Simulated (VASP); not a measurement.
A run of VASP 6.6.1:

Contents of INCAR:

```
PREC = Accurate ; ENCUT = 520
EDIFF = 1E-7 ; ISMEAR = 0
SIGMA = 0.13605693122994 ; LREAL = False
LASPH = True ; NELM = 100
ALGO = Normal ; ISIF = 2
LWAVE = False ; LCHARG = False
GGA = PE ; NBANDS = 26
```

File KPOINTS:

```
Automatic mesh
0
Gamma
  4 4 4
```

The input POSCAR:

```
SiAu3
1.0
    0.0000000000      3.2857340000      3.2857340000
    3.2857340000      0.0000000000      3.2857340000
    3.2857340000      3.2857340000      0.0000000000
Si Au
1 3
Direct
    0.0000000000      0.0000000000      0.0000000000
    0.2500000000      0.2500000000      0.2500000000
    0.7500000000      0.7500000000      0.7500000000
    0.5000000000      0.5000000000      0.5000000000
```

Potentials or basis: VASP PAW PBE potentials, release 64 (Si, Au).

Command:

```bash
$ cat potpaw_PBE.64/Si/POTCAR potpaw_PBE.64/Au/POTCAR > POTCAR
$ mpirun -np 1 vasp_std > vasp.out
```

Hardware: 1 thread of Intel(R) Xeon(R) 6975P-C (Granite Rapids), with other jobs on the host.

Problem. How long does it take, and how much memory?

Solution. Run time: 8.2 s on 1 thread of Intel(R) Xeon(R) 6975P-C (Granite Rapids) (shared host), peak memory 0.2 GiB. Counts: scf iterations 14, k points 8.
